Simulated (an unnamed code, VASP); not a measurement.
# Cross-check of Al16Zn7S33 (S_Zn) between VASP and the unnamed code, part 2 of 2

Wanted: the spread between two codes on one cell, functional and k mesh. The cell is taken from a series of runs on this material, whose earlier steps may have relaxed, scaled, displaced or heated it; both programs get it as it stands.

VASP 6.6.1 and the unnamed code.

So far. Step 2 (VASP: single point, PBEsol): The run ends at a pressure of 1.25 GPa, with forces up to 0.016 eV/Å.

## Step 3: unnamed code: single point, PBEsol

Level of this step: the unnamed code beside VASP: Kohn-Sham DFT, plane waves, PBEsol (unnamed code).

The unnamed code runs on its default PAW (the set named soft_2) files.

The same cell, functional, mesh and smearing now go to the unnamed code.

Contents of input.yaml:

```yaml
crystal:
  lattice:
    - [9.9740448, 0.0, 0.0]
    - [0.0, 9.9740448, 0.0]
    - [0.0, 0.0, 9.9740448]
  atoms:
    - { symbol: Al, position: [0.37622945342, 0.37597870397, 0.62550402399] }
    - { symbol: Al_g, position: [0.36939410943, 0.87646425127, 0.12418721273] }
    - { symbol: Al, position: [0.87670512353, 0.36919388661, 0.12414679978] }
    - { symbol: Al, position: [0.87953955727, 0.87935123417, 0.62094664365] }
    - { symbol: Al, position: [0.37624676477, 0.12510857402, 0.87638967345] }
    - { symbol: Al, position: [0.36931372232, 0.62380243656, 0.37686213888] }
    - { symbol: Al_e, position: [0.8795919681, 0.12068870135, 0.37966521893] }
    - { symbol: Al, position: [0.87667909464, 0.62383151652, 0.86936914024] }
    - { symbol: Al_b, position: [0.12707170878, 0.12683121822, 0.62719025077] }
    - { symbol: Al, position: [0.13126411643, 0.62763023596, 0.12786318878] }
    - { symbol: Al, position: [0.62786808634, 0.13105500692, 0.12790477282] }
    - { symbol: Al, position: [0.62772439025, 0.62752602072, 0.63139197524] }
    - { symbol: Al, position: [0.12536064951, 0.375998332, 0.87637658372] }
    - { symbol: Al, position: [0.12086116427, 0.87935227319, 0.37963985388] }
    - { symbol: Al, position: [0.62403169588, 0.36912687599, 0.37688736259] }
    - { symbol: Al, position: [0.62406651938, 0.87646361221, 0.86941404766] }
    - { symbol: Zn, position: [0.25037171554, 0.25010706978, 0.25027423494] }
    - { symbol: Zn, position: [0.25033473021, 0.74997336502, 0.75049066972] }
    - { symbol: Zn, position: [0.75020424678, 0.25007687867, 0.75050398658] }
    - { symbol: S_c, position: [0.70823019513, 0.70798773319, 0.20827109412] }
    - { symbol: Zn, position: [-0.00058207661, -0.00081421443, -0.00230226512] }
    - { symbol: Zn, position: [-0.00056825181, 0.49739304132, 0.49950890961] }
    - { symbol: Zn, position: [0.49763366041, -0.00079834113, 0.4994984253] }
    - { symbol: Zn, position: [0.50059144678, 0.50036026584, 0.00075501002] }
    - { symbol: S, position: [0.38683963113, 0.11591397696, 0.1175068112] }
    - { symbol: S, position: [0.38669413265, 0.61711184373, 0.61636030124] }
    - { symbol: S, position: [0.8866086826, 0.1197833116, 0.62009383952] }
    - { symbol: S, position: [0.88967361703, 0.6105729641, 0.11072019203] }
    - { symbol: S, position: [0.36680888235, 0.36655108325, 0.86697508973] }
    - { symbol: S, position: [0.36407116642, 0.86506706046, 0.36541450352] }
    - { symbol: S, position: [0.8652838081, 0.3638746515, 0.36540802531] }
    - { symbol: S, position: [0.86529843961, 0.86507913798, 0.86413419051] }
    - { symbol: S, position: [0.38424324921, 0.38401631301, 0.38386419431] }
    - { symbol: S, position: [0.38431157875, 0.88348889742, 0.88441700258] }
    - { symbol: S, position: [0.88374093292, 0.38405326875, 0.88436755551] }
    - { symbol: S_d, position: [0.88837385587, 0.88819113434, 0.38845150224] }
    - { symbol: S, position: [0.36814808327, 0.13566084995, 0.63604905213] }
    - { symbol: S, position: [0.36794930447, 0.63509091039, 0.135444993] }
    - { symbol: S, position: [0.86815390236, 0.132174761, 0.13565527288] }
    - { symbol: S, position: [0.86805399546, 0.63535214746, 0.6323961047] }
    - { symbol: S_a, position: [0.13590398766, 0.36789680696, 0.63603837843] }
    - { symbol: S, position: [0.13237743381, 0.86791564438, 0.13567238935] }
    - { symbol: S, position: [0.63531029134, 0.36773533036, 0.13545393972] }
    - { symbol: S, position: [0.6355705859, 0.86786965688, 0.63242647916] }
    - { symbol: S, position: [0.13591971187, 0.13567389818, 0.86828167854] }
    - { symbol: S, position: [0.13231440341, 0.6353659353, 0.36816971279] }
    - { symbol: S, position: [0.63560018935, 0.13212758947, 0.36821524783] }
    - { symbol: S_f, position: [0.63529534802, 0.635064451, 0.86805663937] }
    - { symbol: S, position: [0.11619057542, 0.3865617139, 0.11749061368] }
    - { symbol: S, position: [0.1199927737, 0.88633859471, 0.62008398873] }
    - { symbol: S, position: [0.61735337869, 0.38647445056, 0.61637540008] }
    - { symbol: S, position: [0.61085741344, 0.88939458306, 0.11081746643] }
    - { symbol: S, position: [0.12001133213, 0.11977543452, 0.38670184055] }
    - { symbol: S, position: [0.1161684274, 0.61711999172, 0.88683244761] }
    - { symbol: S, position: [0.61737007888, 0.11591313314, 0.88689726628] }
    - { symbol: S, position: [0.6106399431, 0.61044067363, 0.38985107206] }
basis:
  ecutwfc: 420
  xc_grid: 2
hamiltonian:
  xc: pbesol
kpoints:
  mp_grid: { grid: [1, 1, 1] }
scf:
  occupations: { method: fermi_dirac, width: 0.01 }
  max_iter: 60
output:
  forces: true
  eigenvalues: true
  core_levels:
    shells:
      S_a: "2p"
      Al_b: "2p"
      S_c: "2p"
      S_d: "2p"
      Al_e: "2p"
      S_f: "2p"
      Al_g: "2p"
    eps_inf: 6.54
```

Command:

```console
$ dft run input.yaml --threads 4 --pin off --max-ram 7536MiB --backend cpu --events-out ev --progress --plain --runs-dir out
```

Numbers of over 12 decimals in the logs are rounded to 6 here.

Log:

```text
Engine: dft, x86_64-unknown-linux-gnu
Pseudopotentials: kind: paw
Pseudopotential: Al, paw, valence charge 3, recommended cutoff 420 eV (normal), Al.paw
Pseudopotential: Zn, paw, valence charge 12, recommended cutoff 420 eV (normal), Zn.paw
Pseudopotential: S, paw, valence charge 6, recommended cutoff 420 eV (normal), S.paw
Functional definition: PBEsol
  exchange = pbesol_x
  correlation = pbesol_c
Crystal: 56 atoms, lattice volume = 992.234 Å³
Basis set: ecut = 420 eV, 19381 PW (Γ), exchange–correlation on 144×144×144 points (8 copies of the dense FFT grid, shifted against one another)
Bands: 221, of which v1, the nominal top of the filled ones, is band 165 counted from 1 (164 counted from 0)
Symmetry: 1 space group operations
Space group: P1 (ITA 1), of the structure as read, at distance tolerance 1.0e-4 Å
k-points: 1
Non-local potential: Al, projectors of the file, l = 0: 2, l = 1: 2, l = 2: 1
Non-local potential: Zn, projectors of the file, l = 0: 2, l = 1: 2, l = 2: 3, l = 3: 1
Non-local potential: S, projectors of the file, l = 0: 2, l = 1: 2, l = 2: 2
PAW form: soft (Blöchl's): semilocal exchange-correlation on the pseudo side does not see the compensation charge
PAW frozen core: Al, regenerated for the run's functional, and the local potential with it (the file was generated under x = pbe(κ = 0.804, μ = 0.219515), c = pbe(β = 0.066725))
PAW frozen core: Zn, regenerated for the run's functional, and the local potential with it (the file was generated under x = pbe(κ = 0.804, μ = 0.219515), c = pbe(β = 0.066725))
PAW frozen core: S, regenerated for the run's functional, and the local potential with it (the file was generated under x = pbe(κ = 0.804, μ = 0.219515), c = pbe(β = 0.066725))
PAW one-centre angular grid: Al, 110 points (default); XC on 64 Gauss nodes
PAW one-centre angular grid: Zn, 590 points (default); XC on 64 Gauss nodes
PAW one-centre angular grid: S, 110 points (default); XC on 64 Gauss nodes
Initial density: superposition of atomic densities (neutral atoms: chi_scale 0, normalization atom), corrected by the library's trained network
Initial wavefunctions: pseudopotential atomic-orbital guess
Functional: x = pbesol(κ = 0.804, μ = 0.123457), c = pbesol(β = 0.046)
SCF iter   1: F=—  HF=-60615.588059 eV  |F-HF|=—  |Δ(HF+E_count)|=         —  Δρ=4.56e-3  dr2=5.75e-1  ethr=1.77e-3  ⟨swp⟩=8.0  Hψ=1120  notcnv=0  defer=28
preconditioner: auto → Resta (q_TF=auto, 2.271 Å⁻¹)  ε∞=5.1  [insulator: Δε(μ)=1.872 eV  Ē_g=10.515 eV  σ=0.010 eV  W_gap=1.00  n_scr=178 (ndim 8)  ℏωp=21.4 eV  f_vac=0.001  D(μ)=0.00/eV (n_scr^D=0)  ε∞_Penn≈5.1]
SCF iter   2: F=—  HF=-60615.470509 eV  |F-HF|=—  |Δ(HF+E_count)|=   1.18e-1  Δρ=1.94e-3  dr2=7.88e-2  ethr=1.74e-4  ⟨swp⟩=4.0  Hψ=432  notcnv=0  defer=50
SCF iter   3: F=—  HF=-60615.455823 eV  |F-HF|=—  |Δ(HF+E_count)|=   1.47e-2  Δρ=1.13e-3  dr2=1.16e-2  ethr=2.39e-5  ⟨swp⟩=3.0  Hψ=313  notcnv=0  defer=50
SCF iter   4: F=—  HF=-60615.452764 eV  |F-HF|=—  |Δ(HF+E_count)|=   3.06e-3  Δρ=4.99e-4  dr2=2.52e-3  ethr=3.51e-6  ⟨swp⟩=2.0  Hψ=309  notcnv=0  defer=50
SCF iter   5: F=—  HF=-60615.452166 eV  |F-HF|=—  |Δ(HF+E_count)|=   5.99e-4  Δρ=1.43e-4  dr2=2.76e-4  ethr=7.63e-7  ⟨swp⟩=2.0  Hψ=393  notcnv=0  defer=50
SCF iter   6: F=—  HF=-60615.452225 eV  |F-HF|=—  |Δ(HF+E_count)|=   5.95e-5  Δρ=4.98e-5  dr2=2.46e-5  ethr=8.37e-8  ⟨swp⟩=2.0  Hψ=336  notcnv=0  defer=50
SCF iter   7: F=—  HF=-60615.453035 eV  |F-HF|=—  |Δ(HF+E_count)|=   8.10e-4  Δρ=2.12e-5  dr2=3.71e-6  ethr=7.44e-9  ⟨swp⟩=2.0  Hψ=336  notcnv=0  defer=50
SCF iter   8: F=—  HF=-60615.453035 eV  |F-HF|=—  |Δ(HF+E_count)|=   1.87e-7  Δρ=1.32e-5  dr2=1.19e-6  ethr=1.12e-9  ⟨swp⟩=2.0  Hψ=304  notcnv=0  defer=50
SCF iter   9: F=—  HF=-60615.453035 eV  |F-HF|=—  |Δ(HF+E_count)|=   1.85e-7  Δρ=3.15e-6  dr2=1.16e-7  ethr=3.61e-10  ⟨swp⟩=2.0  Hψ=299  notcnv=0  defer=50
SCF iter  10: F=-60615.453035 eV  HF=-60615.453035 eV  |F-HF|=4.73e-9  |Δ(HF+E_count)|=   1.10e-7  Δρ=1.02e-6  dr2=1.59e-8  ethr=3.03e-11  ⟨swp⟩=20.0  Hψ=1331  notcnv=0
SCF 1 converged in 10 iterations: F = -60615.453035 eV  dr2 = 1.59e-8
  greatest PAW one-centre occupation: 0.983 electrons in one spin orbital (limit 2), on the Zn atom at site 23 (counted from 0), in its partial waves of l = 2
── core hole 1/7: 2p of Al_g 1 ──
── 2p of Al_g 1: 66.368 eV over the cell without the hole, in 13 iterations ──
── core hole 2/7: 2p of Al_e 6 ──
── 2p of Al_e 6: 66.157 eV over the cell without the hole, in 12 iterations ──
── core hole 3/7: 2p of Al_b 8 ──
── 2p of Al_b 8: 66.258 eV over the cell without the hole, in 12 iterations ──
── core hole 4/7: 2p of S_c 19 ──
── 2p of S_c 19: 155.306 eV over the cell without the hole, in 13 iterations ──
── core hole 5/7: 2p of S_d 35 ──
── 2p of S_d 35: 153.331 eV over the cell without the hole, in 12 iterations ──
[...]
E_kinetic    = 4892.908831
  E_local      = -18467.529019  (includes V_loc(G=0)·N_el)
  E_nonlocal   = 5399.193161
  E_hartree    = 7614.349693
  E_xc         = -4786.964955
  E_vxc        = -3764.693730  (∫ρ·V_xc dr)
  E_paw        = -39087.948301  (= ΣΔE_a)
  E_vpaw       = -2992.549970  (= ΣTr[D̂ρ^β])
  E_aug_tail   = -0.002524  (compensation charges beyond the density's cutoff)
  E_ewald      = -16187.391956
  E_core_change = 7.932036  (= ΣΔE_core)
  E_smearing   = -0.000000  (= −TS)
  E_closure    = -0.000000  (closes the sum)
  Σ components = -60615.453035   (vs F -60615.453035, Δ=0.00e0)
--- Forces (eV/Å), atoms counted from 1 ---
  atom   1  Al       0.00043585     0.00079689    -0.00084419
  atom   2  Al_g     0.00324548     0.00106119     0.00033445
  atom   3  Al       0.00171157     0.00023025     0.00097454
  atom   4  Al      -0.00068214    -0.00269974    -0.00286147
  atom   5  Al       0.00079435    -0.00101486    -0.00003494
  atom   6  Al       0.00307715     0.00034027     0.00171039
  atom   7  Al_e    -0.00225292    -0.00271777    -0.00294068
  atom   8  Al       0.00341432    -0.00047928     0.00240675
  atom   9  Al_b    -0.00039726    -0.00223329    -0.00136048
  atom  10  Al       0.00089884    -0.00272907    -0.00078932
  atom  11  Al      -0.00042038    -0.00008203     0.00047151
  atom  12  Al       0.00046985    -0.00001898    -0.00154035
  atom  13  Al      -0.00090545     0.00096792     0.00029223
  atom  14  Al      -0.00173146    -0.00192520    -0.00046906
  atom  15  Al       0.00017163     0.00218366     0.00057751
  atom  16  Al       0.00044481     0.00087184     0.00278513
  atom  17  Zn       0.00023563     0.00038012    -0.00010191
  atom  18  Zn       0.00076447     0.00004008     0.00102966
  atom  19  Zn      -0.00055614     0.00073924     0.00071649
  atom  20  S_c     -0.00273200    -0.00199007    -0.00213971
  atom  21  Zn      -0.00183981    -0.00120400     0.00194809
  atom  22  Zn      -0.00107065     0.00095441     0.00024912
  atom  23  Zn       0.00007598    -0.00088184     0.00003358
  atom  24  Zn       0.00026457     0.00059668    -0.00070218
  atom  25  S       -0.00394017     0.00133255    -0.00056993
  atom  26  S       -0.00117414    -0.00136089    -0.00204009
  atom  27  S        0.00066745    -0.00083087     0.00042320
  atom  28  S       -0.00205057    -0.00095318    -0.00019226
[...]
atom  36  S_d      0.00147456     0.00129201     0.00204806
[...]
atom  41  S_a      0.00109516     0.00106938     0.00095251
[...]
atom  48  S_f     -0.00113080    -0.00021779     0.00110503
  atom  49  S       -0.00034560    -0.00177452    -0.00112175
  atom  50  S       -0.00095752     0.00315554     0.00000869
  atom  51  S       -0.00172583    -0.00125973    -0.00181883
  atom  52  S       -0.00381844    -0.00168604    -0.00119216
  atom  53  S       -0.00002703     0.00006434     0.00127053
  atom  54  S        0.00020385     0.00062387    -0.00113798
  atom  55  S        0.00049854     0.00173091    -0.00327574
  atom  56  S       -0.00204830    -0.00032981    -0.00072238
  max |Σ_I F_I| component: 1.24e-5 eV/Å
--- Band table (eV) ---
  k-point 0: bands = [... 161 lower, 6.1269, 6.1272, 6.2254, 6.4338, 8.2700, 8.2728, 8.8436, 8.8526, ... 52 higher]
--- Core levels from the valence top (the input states a gap; a hole's nearest image at 10.0 Å) ---
  the holes have spin, beside a run without
  atom         alike  shell      binding/eV   shift/eV difference/eV images/eV   SCF
  Al_g 1           1     2p          73.119     +0.000        66.368    +0.313    13
  Al_e 6           1     2p          72.916     -0.203        66.157    +0.313    12
  Al_b 8           1     2p          73.005     -0.114        66.258    +0.313    12
  S_c 19           1     2p         161.935     +1.853       155.306    +0.313    13
  S_d 35           1     2p         160.082     +0.000       153.331    +0.313    12
  S_a 40           1     2p         160.859     +0.777       154.116    +0.313    13
  S_f 47           1     2p         160.967     +0.885       154.221    +0.313    13
  the dataset of Al_g with a 2p hole: scattering error 0.001 eV (0.004 eV in the local channel); free atom: scalar-relativistic, large and small components
  the two lines of Al_g's 2p: 2p1/2 +0.276 eV and 2p3/2 -0.138 eV off its levels, 1 : 2 in strength
  the dataset of Al_e with a 2p hole: scattering error 0.001 eV (0.004 eV in the local channel); free atom: scalar-relativistic, large and small components
  the two lines of Al_e's 2p: 2p1/2 +0.276 eV and 2p3/2 -0.138 eV off its levels, 1 : 2 in strength
  the dataset of Al_b with a 2p hole: scattering error 0.001 eV (0.004 eV in the local channel); free atom: scalar-relativistic, large and small components
  the two lines of Al_b's 2p: 2p1/2 +0.276 eV and 2p3/2 -0.138 eV off its levels, 1 : 2 in strength
  the dataset of S_c with a 2p hole: scattering error 0.001 eV (0.001 eV in the local channel); free atom: scalar-relativistic, large and small components
  the two lines of S_c's 2p: 2p1/2 +0.804 eV and 2p3/2 -0.402 eV off its levels, 1 : 2 in strength
  the dataset of S_d with a 2p hole: scattering error 0.001 eV (0.001 eV in the local channel); free atom: scalar-relativistic, large and small components
  the two lines of S_d's 2p: 2p1/2 +0.804 eV and 2p3/2 -0.402 eV off its levels, 1 : 2 in strength
  the dataset of S_a with a 2p hole: scattering error 0.001 eV (0.001 eV in the local channel); free atom: scalar-relativistic, large and small components
  the two lines of S_a's 2p: 2p1/2 +0.804 eV and 2p3/2 -0.402 eV off its levels, 1 : 2 in strength
  the dataset of S_f with a 2p hole: scattering error 0.001 eV (0.001 eV in the local channel); free atom: scalar-relativistic, large and small components
  the two lines of S_f's 2p: 2p1/2 +0.804 eV and 2p3/2 -0.402 eV off its levels, 1 : 2 in strength
  S_c 19 2p: no_plateau
  the highest filled level without a hole stands at 6.4338 eV, at the point (0.0000, 0.0000, 0.0000)
  Al_g 1 2p: the alignment adds +0.0040 eV (standard deviation 0.0172 over 29 far atoms)
  Al_e 6 2p: the alignment adds +0.0121 eV (standard deviation 0.0149 over 29 far atoms)
  Al_b 8 2p: the alignment adds +0.0000 eV (standard deviation 0.0272 over 29 far atoms)
  S_c 19 2p: the alignment adds -0.1173 eV (standard deviation 0.0590 over 20 far atoms)
  S_d 35 2p: the alignment adds +0.0037 eV (standard deviation 0.0281 over 29 far atoms)
  S_a 40 2p: the alignment adds -0.0043 eV (standard deviation 0.0241 over 29 far atoms)
  S_f 47 2p: the alignment adds -0.0009 eV (standard deviation 0.0228 over 29 far atoms)
  a level is its difference with the images' term at an eps_inf of 6.54, the alignment and the highest filled level
```

Wall time 1.7 min (4 threads of Intel Xeon 6975P-C (Granite Rapids), shared host); peak memory 1.7 GiB.

## Step 4: Differences

Known differences besides the potentials themselves: the cutoff is 420 eV in the unnamed code and 400 eV in VASP (PREC = Accurate, projectors in real space); the unnamed code makes its cores anew for this functional, VASP keeps those of its PBE data sets. Total energies have different zeros and are not compared.

Compared:

```tsv
quantity	unnamed code	VASP	difference
gap on the k mesh (eV)	1.836	1.850	-0.014
```

The largest component of a force difference here is 9 meV/Å. A gap on the mesh is an upper bound, since the band edges may lie between its points.

## Step 5: Results

```json
{
 "difference in gap on the k mesh (single point, PBEsol)": "-0.014 eV"
}
```

What this shows: The difference in gap on the k mesh is -0.014 eV (single point, PBEsol), within the 0.08 eV picked in this series as the mark of a large difference. Such differences can come from data sets, numerical settings and the points named under the comparisons, not from the functional's error against experiment.

[Lines on the potential files, build, host, timing and source positions are cut from VASP's logs without a mark.]

[Logs are printed without paths, hosts, clocks, repeated set-up lines and the standing remarks that a program may print on its own settings, such as how far it seeks lower states.]

[Hosts, paths, dates, database ids (printed as entryN), source tags and the programs' standing remarks are cut or masked in the printed files.]

[VASP runs that did not converge can be left out without a line of their own.]
